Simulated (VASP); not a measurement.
# KCeS2: structure and properties in VASP, part 10 of 11

What structure and properties does PBEsol + U give KCeS2, and how near are they to the measured ones? The start is a computed cell from the Materials Project.

VASP 6.6.1, plane waves and PAW; the level of theory is named at each step.

Still holding for the runs below: DFT+U on an f shell has many metastable occupations, and no search among them was made.

So far, gap on the k-mesh (eV): step 2 (magnetic order: ferromagnetic) 2.29; step 6 (relaxing cell and atoms (PBEsol + U)) 2.29; step 10 (total and projected DOS (PBEsol + U)) 2.26; step 12 (volume scan with PBEsol + U, volume scale 0.94) 2.22.

### Step 13. Volume scan with PBEsol + U, volume scale 0.96

Level of this step: PBEsol, DFT+U (Ce f 6 eV), spin-polarised from a ferromagnetic start; plane waves and PAW (K_sv, Ce, S) (VASP).

Input file INCAR:

```
SYSTEM = KCeS2
PREC = Accurate
ENCUT = 400
EDIFF = 1E-06
NELM = 150
ISMEAR = 0
SIGMA = 0.05
LREAL = .FALSE.
ALGO = Normal
GGA = PS
NBANDS = 25
ISPIN = 2
MAGMOM = -0 0.992 -0.01 -0.01
LDAU = .TRUE.
LDAUTYPE = 2
LDAUL = -1 3 -1
LDAUU = 0 6 0
LDAUJ = 0 0 0
LDAUPRINT = 1
LASPH = .TRUE.
LMAXMIX = 6
AMIX = 0.2
BMIX = 1E-04
AMIX_MAG = 0.8
BMIX_MAG = 1E-04
LORBIT = 11
LWAVE = .FALSE.
LCHARG = .FALSE.
KPAR = 8
ISIF = 2
```

Input file POSCAR:

```
KCeS2
1.0
    2.0756682156      1.1983876031      7.1602286284
   -2.0756682156      1.1983876031      7.1602286284
    0.0000000000     -2.3967752060      7.1602286284
K Ce S
1 1 2
Direct
    0.5000000000      0.5000000000      0.5000000000
    0.0000000000      0.0000000000      0.0000000000
    0.2629669045      0.2629669045      0.2629669045
    0.7370330955      0.7370330955      0.7370330955
```

Input file KPOINTS:

```
Automatic mesh
0
Gamma
7 7 7
0 0 0
```

PAW data sets: K_sv, Ce and S (PBE family, release 64).

On the command line:

```bash
$ mpirun -np 8 vasp_std
```

The program printed:

```text
[... set-up lines as in an earlier step ...]
 entering main loop
       N       E                     dE             d eps       ncg     rms          rms(c)
DAV:   1     0.296400601762E+03    0.29640E+03   -0.11285E+04  4400   0.107E+03
DAV:   2     0.198593615345E+02   -0.27654E+03   -0.25213E+03  5369   0.267E+02
DAV:   3    -0.205531038699E+02   -0.40412E+02   -0.39666E+02  5788   0.117E+02
DAV:   4    -0.230530617052E+02   -0.25000E+01   -0.24857E+01  7329   0.245E+01
DAV:   5    -0.231848664612E+02   -0.13180E+00   -0.13150E+00  6875   0.564E+00    0.120E+01
DAV:   6    -0.210063626256E+02    0.21785E+01   -0.52657E+00  6136   0.121E+01    0.689E+00
DAV:   7    -0.210802873237E+02   -0.73925E-01   -0.18475E+00  7334   0.523E+00    0.710E+00
DAV:   8    -0.212447899876E+02   -0.16450E+00   -0.10385E+00  6420   0.406E+00    0.714E+00
DAV:   9    -0.217419424836E+02   -0.49715E+00   -0.51308E-01  7661   0.147E+00    0.717E+00
DAV:  10    -0.218215923709E+02   -0.79650E-01   -0.66436E-03  7281   0.347E-01    0.710E+00
DAV:  11    -0.223167326224E+02   -0.49514E+00   -0.19424E+00  7205   0.101E+01    0.415E+00
DAV:  12    -0.217844835949E+02    0.53225E+00   -0.11239E+00  7278   0.741E+00    0.344E+00
DAV:  13    -0.222349988173E+02   -0.45052E+00   -0.15934E-01  7022   0.261E+00    0.261E+00
DAV:  14    -0.227075625632E+02   -0.47256E+00   -0.11855E-01  7308   0.266E+00    0.160E+00
DAV:  15    -0.228329773219E+02   -0.12541E+00   -0.69694E-02  6935   0.222E+00    0.608E-01
DAV:  16    -0.228410991457E+02   -0.81218E-02   -0.16109E-02  7781   0.645E-01    0.312E-01
DAV:  17    -0.228432626946E+02   -0.21635E-02   -0.37823E-03  6690   0.444E-01    0.193E-01
DAV:  18    -0.228436445352E+02   -0.38184E-03   -0.13706E-03  7707   0.262E-01    0.120E-01
DAV:  19    -0.228440704764E+02   -0.42594E-03   -0.48637E-04  6955   0.166E-01    0.667E-02
DAV:  20    -0.228443062232E+02   -0.23575E-03   -0.22949E-04  7620   0.108E-01    0.487E-02
DAV:  21    -0.228445431511E+02   -0.23693E-03   -0.26307E-04  7227   0.121E-01    0.370E-02
DAV:  22    -0.228447590624E+02   -0.21591E-03   -0.38928E-04  7153   0.140E-01    0.216E-02
DAV:  23    -0.228449155396E+02   -0.15648E-03   -0.49030E-04  6901   0.158E-01    0.166E-02
DAV:  24    -0.228449773138E+02   -0.61774E-04   -0.24383E-04  7050   0.108E-01    0.125E-02
DAV:  25    -0.228449985107E+02   -0.21197E-04   -0.13459E-04  7009   0.826E-02    0.822E-03
DAV:  26    -0.228450028688E+02   -0.43581E-05   -0.10472E-05  5415   0.173E-02    0.487E-03
DAV:  27    -0.228450048213E+02   -0.19525E-05   -0.14408E-05  6140   0.286E-02    0.279E-03
DAV:  28    -0.228450050822E+02   -0.26091E-06   -0.11780E-06  4780   0.757E-03
   1 F= -.22845005E+02 E0= -.22845005E+02  d E =-.566693E-18  mag=     1.0000
```

Run time: 7 min. Hardware: 8 MPI ranks of Intel Xeon Platinum 8259CL at 2.50GHz (Skylake/Cascade Lake), shared host; peak memory 4.5 GiB; 37 min of CPU time.

OUTCAR, selected parts (step 13):

```text
   ENCUT  =  400.0 eV  29.40 Ry    5.42 a.u.  12.31 12.31 12.31*2*pi/ulx,y,z

   NELECT =      33.0000    total number of electrons

atom =   2  type =  2  l = 3

 onsite density matrix

spin component  1

  0.4326 -0.0000  0.0000  0.4761  0.0000  0.0000  0.0000
 -0.0000  0.0129 -0.0000 -0.0000  0.0032 -0.0000 -0.0000
  0.0000 -0.0000  0.0052  0.0000  0.0000  0.0032 -0.0000
  0.4761 -0.0000  0.0000  0.5694 -0.0000  0.0000 -0.0000
  0.0000  0.0032  0.0000 -0.0000  0.0052  0.0000 -0.0000
  0.0000 -0.0000  0.0032  0.0000  0.0000  0.0129  0.0000
  0.0000 -0.0000 -0.0000 -0.0000 -0.0000  0.0000  0.0051

spin component  2

  0.0103 -0.0000 -0.0000 -0.0083  0.0000  0.0000  0.0000
 -0.0000  0.0112 -0.0000 -0.0000  0.0026  0.0000 -0.0000
 -0.0000 -0.0000  0.0047  0.0000  0.0000  0.0026 -0.0000
 -0.0083 -0.0000  0.0000  0.0070 -0.0000  0.0000 -0.0000
  0.0000  0.0026  0.0000 -0.0000  0.0047  0.0000 -0.0000
  0.0000  0.0000  0.0026  0.0000  0.0000  0.0112  0.0000
  0.0000 -0.0000 -0.0000 -0.0000 -0.0000  0.0000  0.0048

 occupancies and eigenvectors

  o =  0.0002  v =  0.0000  0.0000  0.0000  0.0000  0.0000  0.0000  0.0000  0.6357 -0.0000  0.0000  0.7719  0.0000 -0.0000 -0.0000      0.0000  0.0000  0.0000  0.0000  0.0000  0.0000  0.0000  0.0000  0.0000  0.0000  0.0000  0.0000  0.0000  0.0000
  o =  0.0038  v =  0.0000  0.0000  0.0000  0.0000  0.0000  0.0000  0.0000 -0.0000 -0.3332  0.0000 -0.0000  0.9428 -0.0000 -0.0000      0.0000  0.0000  0.0000  0.0000  0.0000  0.0000  0.0000  0.0000  0.0000  0.0000  0.0000  0.0000  0.0000  0.0000
  o =  0.0038  v =  0.0000  0.0000  0.0000  0.0000  0.0000  0.0000  0.0000 -0.0000  0.0000  0.9428 -0.0000 -0.0000 -0.3332  0.0000      0.0000  0.0000  0.0000  0.0000  0.0000  0.0000  0.0000  0.0000  0.0000  0.0000  0.0000  0.0000  0.0000  0.0000
  o =  0.0041  v = -0.0000 -0.3387 -0.0000  0.0000  0.9409  0.0000 -0.0000  0.0000  0.0000  0.0000  0.0000  0.0000  0.0000  0.0000      0.0000  0.0000  0.0000  0.0000  0.0000  0.0000  0.0000  0.0000  0.0000  0.0000  0.0000  0.0000  0.0000  0.0000
  o =  0.0041  v =  0.0000  0.0000 -0.9409  0.0000 -0.0000  0.3387 -0.0000  0.0000  0.0000  0.0000  0.0000  0.0000  0.0000  0.0000      0.0000  0.0000  0.0000  0.0000  0.0000  0.0000  0.0000  0.0000  0.0000  0.0000  0.0000  0.0000  0.0000  0.0000
  o =  0.0048  v =  0.0000  0.0000  0.0000  0.0000  0.0000  0.0000  0.0000 -0.0000  0.0000 -0.0000  0.0000  0.0000  0.0000  1.0000      0.0000  0.0000  0.0000  0.0000  0.0000  0.0000  0.0000  0.0000  0.0000  0.0000  0.0000  0.0000  0.0000  0.0000
  o =  0.0051  v = -0.0000  0.0000 -0.0000 -0.0000  0.0000  0.0000  1.0000  0.0000  0.0000  0.0000  0.0000  0.0000  0.0000  0.0000      0.0000  0.0000  0.0000  0.0000  0.0000  0.0000  0.0000  0.0000  0.0000  0.0000  0.0000  0.0000  0.0000  0.0000
  o =  0.0121  v =  0.0000  0.0000  0.0000  0.0000  0.0000  0.0000  0.0000  0.0000 -0.0000  0.3332  0.0000 -0.0000  0.9428  0.0000      0.0000  0.0000  0.0000  0.0000  0.0000  0.0000  0.0000  0.0000  0.0000  0.0000  0.0000  0.0000  0.0000  0.0000
  o =  0.0121  v =  0.0000  0.0000  0.0000  0.0000  0.0000  0.0000  0.0000  0.0000  0.9428  0.0000  0.0000  0.3332  0.0000 -0.0000      0.0000  0.0000  0.0000  0.0000  0.0000  0.0000  0.0000  0.0000  0.0000  0.0000  0.0000  0.0000  0.0000  0.0000
  o =  0.0141  v = -0.0000 -0.0000  0.3387 -0.0000 -0.0000  0.9409  0.0000  0.0000  0.0000  0.0000  0.0000  0.0000  0.0000  0.0000      0.0000  0.0000  0.0000  0.0000  0.0000  0.0000  0.0000  0.0000  0.0000  0.0000  0.0000  0.0000  0.0000  0.0000
  o =  0.0141  v = -0.0000  0.9409  0.0000 -0.0000  0.3387  0.0000 -0.0000  0.0000  0.0000  0.0000  0.0000  0.0000  0.0000  0.0000      0.0000  0.0000  0.0000  0.0000  0.0000  0.0000  0.0000  0.0000  0.0000  0.0000  0.0000  0.0000  0.0000  0.0000
  o =  0.0172  v =  0.0000  0.0000  0.0000  0.0000  0.0000  0.0000  0.0000 -0.7719  0.0000  0.0000  0.6357 -0.0000 -0.0000 -0.0000      0.0000  0.0000  0.0000  0.0000  0.0000  0.0000  0.0000  0.0000  0.0000  0.0000  0.0000  0.0000  0.0000  0.0000
  o =  0.0201  v =  0.7557  0.0000 -0.0000 -0.6549  0.0000  0.0000 -0.0000  0.0000  0.0000  0.0000  0.0000  0.0000  0.0000  0.0000      0.0000  0.0000  0.0000  0.0000  0.0000  0.0000  0.0000  0.0000  0.0000  0.0000  0.0000  0.0000  0.0000  0.0000
  o =  0.9819  v = -0.6549  0.0000 -0.0000 -0.7557  0.0000 -0.0000 -0.0000  0.0000  0.0000  0.0000  0.0000  0.0000  0.0000  0.0000      0.0000  0.0000  0.0000  0.0000  0.0000  0.0000  0.0000  0.0000  0.0000  0.0000  0.0000  0.0000  0.0000  0.0000

 E-fermi :   2.8807

 spin component 1
 k-point     1 :       0.0000    0.0000    0.0000
  band No.  band energies     occupation
    ...
     13       0.9026      1.00000
     14       1.7187      1.00000
     15       2.3663      1.00000
     16       2.5754      1.00000
     17       2.5754      1.00000
     18       6.0351      0.00000
     19       6.0351      0.00000
     20       6.5506      0.00000
     21       6.7203      0.00000
     22       7.8106      0.00000
    ...

 k-point     2 :       0.1429   -0.0000   -0.0000
  band No.  band energies     occupation
    ...
     13       1.0020      1.00000
     14       1.7445      1.00000
     15       1.9419      1.00000
     16       2.4064      1.00000
     17       2.4140      1.00000
     18       5.8883      0.00000
     19       6.3750      0.00000
     20       6.6956      0.00000
     21       7.2248      0.00000
     22       7.4601      0.00000
    ...

  Total        1.6989937      1.6989937      1.4322477      0.0000000      0.0000000      0.0000000
  in kB       25.4723478     25.4723478     21.4731284      0.0000000      0.0000000      0.0000000
  external PRESSURE =      24.1392747 kB  Pullay stress =       0.0000000 kB

 POSITION                                       TOTAL-FORCE (eV/Angst)
 -----------------------------------------------------------------------------------
      0.00000      0.00000     10.74034         0.000000      0.000000      0.000000
      0.00000      0.00000      0.00000        -0.000000      0.000000     -0.000000
      0.00000      0.00000      5.64871         0.000000     -0.000000     -0.233026
      0.00000      0.00000     15.83198         0.000000      0.000000      0.233026
 -----------------------------------------------------------------------------------
    total drift:                               -0.000000     -0.000000     -0.000000

  FREE ENERGIE OF THE ION-ELECTRON SYSTEM (eV)
  ---------------------------------------------------
  free  energy   TOTEN  =       -22.8450050822 eV

  energy  without entropy=      -22.8450050822  energy(sigma->0) =      -22.84500508

 magnetization (x)
# of ion       s       p       d       f       tot
--------------------------------------------------
    1       -0.000  -0.000  -0.000   0.000  -0.000
    2       -0.002  -0.005   0.010   0.988   0.991
    3       -0.001  -0.009   0.000   0.000  -0.010
    4       -0.001  -0.009   0.000   0.000  -0.010
--------------------------------------------------
tot         -0.004  -0.023   0.010   0.988   0.972

[... 3 parts as in an earlier step ...]

[... 18 further parts left out ...]
```

Numbers from this step:

```
SCF cycles                                        : 28
free energy (TOTEN)                               : -22.85 eV
Fermi energy                                      : 2.881 eV
pressure                                          : 2.414 GPa
moment of the cell, from the last line of the log : 1 μB
least direct gap on the k-mesh, within one spin   : 2.595 eV
gap on the k-mesh                                 : 2.248 eV
```

Force by atom:

| atom | x (eV/Å) | y (eV/Å) | z (eV/Å) | size |
| --- | --- | --- | --- | --- |
| K1 | 0.000 | 0.000 | 0.000 | 0.000 |
| Ce2 | 0.000 | 0.000 | 0.000 | 0.000 |
| S3 | 0.000 | 0.000 | -0.233 | 0.233 |
| S4 | 0.000 | 0.000 | 0.233 | 0.233 |

The pressure falls from 3.82 to 2.41 GPa.

The run ends at a pressure of 2.41 GPa, with forces up to 0.23 eV/Å.

### Step 14. Volume scan with PBEsol + U, volume scale 0.98

INCAR is that of step 13.

Input file POSCAR:

```
KCeS2
1.0
    2.0899836212      1.2066526063      7.2096110760
   -2.0899836212      1.2066526063      7.2096110760
    0.0000000000     -2.4133052126      7.2096110760
K Ce S
1 1 2
Direct
    0.5000000000      0.5000000000      0.5000000000
    0.0000000000      0.0000000000      0.0000000000
    0.2629669045      0.2629669045      0.2629669045
    0.7370330955      0.7370330955      0.7370330955
```

KPOINTS is that of step 13.

On the command line:

```bash
$ mpirun -np 8 vasp_std
```

The program printed:

```text
[... set-up lines as in an earlier step ...]
 entering main loop
       N       E                     dE             d eps       ncg     rms          rms(c)
DAV:   1     0.296700747443E+03    0.29670E+03   -0.11307E+04  4400   0.107E+03
DAV:   2     0.198063793748E+02   -0.27689E+03   -0.25241E+03  5465   0.267E+02
DAV:   3    -0.205344756205E+02   -0.40341E+02   -0.39675E+02  5572   0.117E+02
DAV:   4    -0.229994776084E+02   -0.24650E+01   -0.24452E+01  7413   0.246E+01
[...]
DAV:  24    -0.228716378204E+02   -0.54319E-05   -0.31358E-05  6670   0.395E-02    0.360E-03
DAV:  25    -0.228716393668E+02   -0.15464E-05   -0.66135E-06  5727   0.162E-02    0.191E-03
DAV:  26    -0.228716396167E+02   -0.24985E-06   -0.68624E-07  4877   0.614E-03
   1 F= -.22871640E+02 E0= -.22871640E+02  d E =-.129470E-21  mag=     1.0000
```

Run time: 6.5 min. Hardware: 8 MPI ranks; peak memory 4.5 GiB.

Parts of OUTCAR (step 14):

```text
  Total        0.8329894      0.8329894      0.6939065     -0.0000000      0.0000000      0.0000000
  in kB       12.2338134     12.2338134     10.1911527     -0.0000000      0.0000000      0.0000000
  external PRESSURE =      11.5529265 kB  Pullay stress =       0.0000000 kB

 POSITION                                       TOTAL-FORCE (eV/Angst)
 -----------------------------------------------------------------------------------
      0.00000      0.00000     10.81442        -0.000000      0.000000      0.000000
      0.00000      0.00000      0.00000         0.000000      0.000000      0.000000
      0.00000      0.00000      5.68767         0.000000     -0.000000     -0.112031
      0.00000      0.00000     15.94117         0.000000      0.000000      0.112031
 -----------------------------------------------------------------------------------
    total drift:                               -0.000000     -0.000000     -0.000000

  FREE ENERGIE OF THE ION-ELECTRON SYSTEM (eV)
  ---------------------------------------------------
  free  energy   TOTEN  =       -22.8716396167 eV

  energy  without entropy=      -22.8716396167  energy(sigma->0) =      -22.87163962

 magnetization (x)
# of ion       s       p       d       f       tot
--------------------------------------------------
    1       -0.000  -0.000  -0.000   0.000  -0.000
    2       -0.002  -0.005   0.010   0.989   0.992
    3       -0.001  -0.009   0.000   0.000  -0.010
    4       -0.001  -0.009   0.000   0.000  -0.010
--------------------------------------------------
tot         -0.004  -0.023   0.010   0.989   0.972

[... 1 part as in an earlier step ...]

[... 2 further parts left out ...]
[key lines of the parts left out:]
E-fermi :   2.7711
```

The pressure falls from 2.41 to 1.16 GPa.

The run ends at a pressure of 1.16 GPa, with forces up to 0.11 eV/Å.

### Step 15. Volume scan with PBEsol + U, volume scale 1

INCAR is that of step 14.

Input file POSCAR:

```
KCeS2
1.0
    2.1041055605      1.2148059118      7.2583261421
   -2.1041055605      1.2148059118      7.2583261421
    0.0000000000     -2.4296118235      7.2583261421
K Ce S
1 1 2
Direct
    0.5000000000      0.5000000000      0.5000000000
    0.0000000000      0.0000000000      0.0000000000
    0.2629669045      0.2629669045      0.2629669045
    0.7370330955      0.7370330955      0.7370330955
```

KPOINTS is that of step 14.

On the command line:

```bash
$ mpirun -np 8 vasp_std
```

The program printed:

```text
[... set-up lines as in an earlier step ...]
 entering main loop
       N       E                     dE             d eps       ncg     rms          rms(c)
[... 18 cycles as in an earlier step ...]
DAV:  19    -0.228813153498E+02   -0.76995E-04   -0.81823E-05  7000   0.712E-02    0.243E-02
DAV:  20    -0.228814162588E+02   -0.10091E-03   -0.63038E-04  6957   0.197E-01    0.255E-02
DAV:  21    -0.228814724199E+02   -0.56161E-04   -0.88360E-05  6881   0.571E-02    0.206E-02
DAV:  22    -0.228815312413E+02   -0.58821E-04   -0.50358E-05  6958   0.602E-02    0.994E-03
DAV:  23    -0.228815504187E+02   -0.19177E-04   -0.41890E-05  6841   0.485E-02    0.415E-03
DAV:  24    -0.228815528002E+02   -0.23814E-05   -0.29029E-06  5019   0.103E-02    0.203E-03
DAV:  25    -0.228815534852E+02   -0.68500E-06   -0.33807E-06  5560   0.145E-02
   1 F= -.22881553E+02 E0= -.22881553E+02  d E =-.697836E-14  mag=     1.0000
```

The job ended after 6.3 min (8 MPI ranks; peak memory 4.4 GiB; 33 min of CPU time).

OUTCAR, selected parts (step 15):

```text
  Total        0.0182454      0.0182454     -0.0011866      0.0000000     -0.0000000      0.0000000
  in kB        0.2626050      0.2626050     -0.0170786      0.0000000     -0.0000000      0.0000000
  external PRESSURE =       0.1693771 kB  Pullay stress =       0.0000000 kB

 POSITION                                       TOTAL-FORCE (eV/Angst)
 -----------------------------------------------------------------------------------
      0.00000      0.00000     10.88749        -0.000000     -0.000000      0.000000
      0.00000      0.00000      0.00000         0.000000     -0.000000     -0.000000
      0.00000      0.00000      5.72610        -0.000000      0.000000      0.000374
      0.00000      0.00000     16.04888        -0.000000     -0.000000     -0.000374
 -----------------------------------------------------------------------------------
    total drift:                               -0.000000     -0.000000     -0.000000

  FREE ENERGIE OF THE ION-ELECTRON SYSTEM (eV)
  ---------------------------------------------------
  free  energy   TOTEN  =       -22.8815534852 eV

  energy  without entropy=      -22.8815534852  energy(sigma->0) =      -22.88155349

[... 3 parts as in an earlier step ...]

[... 1 further part left out ...]
[key lines of the parts left out:]
E-fermi :   2.5540
```

The pressure falls from 1.16 to 0.02 GPa.

The run ends at a pressure of 0.02 GPa, with forces up to 3.7e-4 eV/Å.

### Step 16. Volume scan with PBEsol + U, volume scale 1.02

INCAR is that of step 15.

Input file POSCAR:

```
KCeS2
1.0
    2.1180404405      1.2228512185      7.3063959280
   -2.1180404405      1.2228512185      7.3063959280
    0.0000000000     -2.4457024370      7.3063959280
K Ce S
1 1 2
Direct
    0.5000000000      0.5000000000      0.5000000000
    0.0000000000      0.0000000000      0.0000000000
    0.2629669045      0.2629669045      0.2629669045
    0.7370330955      0.7370330955      0.7370330955
```

KPOINTS is that of step 15.

On the command line:

```bash
$ mpirun -np 8 vasp_std
```

The program printed:

```text
[... set-up lines as in an earlier step ...]
 entering main loop
       N       E                     dE             d eps       ncg     rms          rms(c)
DAV:   1     0.296246276140E+03    0.29625E+03   -0.11255E+04  4400   0.106E+03
DAV:   2     0.222254665539E+02   -0.27402E+03   -0.25144E+03  5455   0.264E+02
DAV:   3    -0.203465883772E+02   -0.42572E+02   -0.41479E+02  5771   0.118E+02
DAV:   4    -0.228984755787E+02   -0.25519E+01   -0.25303E+01  7270   0.243E+01
[...]
DAV:  23    -0.228764615614E+02   -0.11071E-04   -0.73888E-06  5941   0.197E-02    0.431E-03
DAV:  24    -0.228764640834E+02   -0.25220E-05   -0.32888E-06  5682   0.163E-02    0.201E-03
DAV:  25    -0.228764642998E+02   -0.21642E-06   -0.82900E-07  4829   0.593E-03
   1 F= -.22876464E+02 E0= -.22876464E+02  d E =-.163199E-17  mag=     1.0000
```

Run time: 6.2 min. Hardware: 8 MPI ranks; peak memory 4.4 GiB.

From OUTCAR (step 16):

```text
  Total       -0.7450036     -0.7450036     -0.6509790      0.0000000      0.0000000      0.0000000
  in kB      -10.5125148    -10.5125148     -9.1857627      0.0000000      0.0000000      0.0000000
  external PRESSURE =     -10.0702641 kB  Pullay stress =       0.0000000 kB

 POSITION                                       TOTAL-FORCE (eV/Angst)
 -----------------------------------------------------------------------------------
      0.00000      0.00000     10.95959         0.000000      0.000000     -0.000000
      0.00000      0.00000      0.00000         0.000000     -0.000000     -0.000000
      0.00000      0.00000      5.76402         0.000000     -0.000000      0.105260
      0.00000      0.00000     16.15517         0.000000      0.000000     -0.105260
 -----------------------------------------------------------------------------------
    total drift:                               -0.000000     -0.000000     -0.000000

  FREE ENERGIE OF THE ION-ELECTRON SYSTEM (eV)
  ---------------------------------------------------
  free  energy   TOTEN  =       -22.8764642998 eV

  energy  without entropy=      -22.8764642998  energy(sigma->0) =      -22.87646430

 magnetization (x)
# of ion       s       p       d       f       tot
--------------------------------------------------
    1       -0.000  -0.000  -0.000   0.000  -0.000
    2       -0.002  -0.005   0.010   0.990   0.993
    3       -0.001  -0.009   0.000   0.000  -0.010
    4       -0.001  -0.009   0.000   0.000  -0.010
--------------------------------------------------
tot         -0.004  -0.023   0.010   0.990   0.973

[... 1 part as in an earlier step ...]

[... 2 further parts left out ...]
[key lines of the parts left out:]
E-fermi :   2.4619
```

The pressure falls from 0.02 to -1.01 GPa.

The run ends at a pressure of -1.01 GPa, with forces up to 0.11 eV/Å.

(Part 10 of 11 ends here.)

[Lines on the potential files, build, host, timing and source positions are cut from VASP's logs without a mark.]

[Logs are printed without paths, hosts, clocks, repeated set-up lines and the standing remarks that a program may print on its own settings, such as how far it seeks lower states.]

[Hosts, paths, dates, database ids (printed as entryN), source tags and the programs' standing remarks are cut or masked in the printed files.]

[A measured line is paired with the nearest computed mode of its activity, which favours agreement.]

[In band tables of VASP the shares of atoms and orbitals are scaled to a sum of 1 inside the atoms' spheres.]
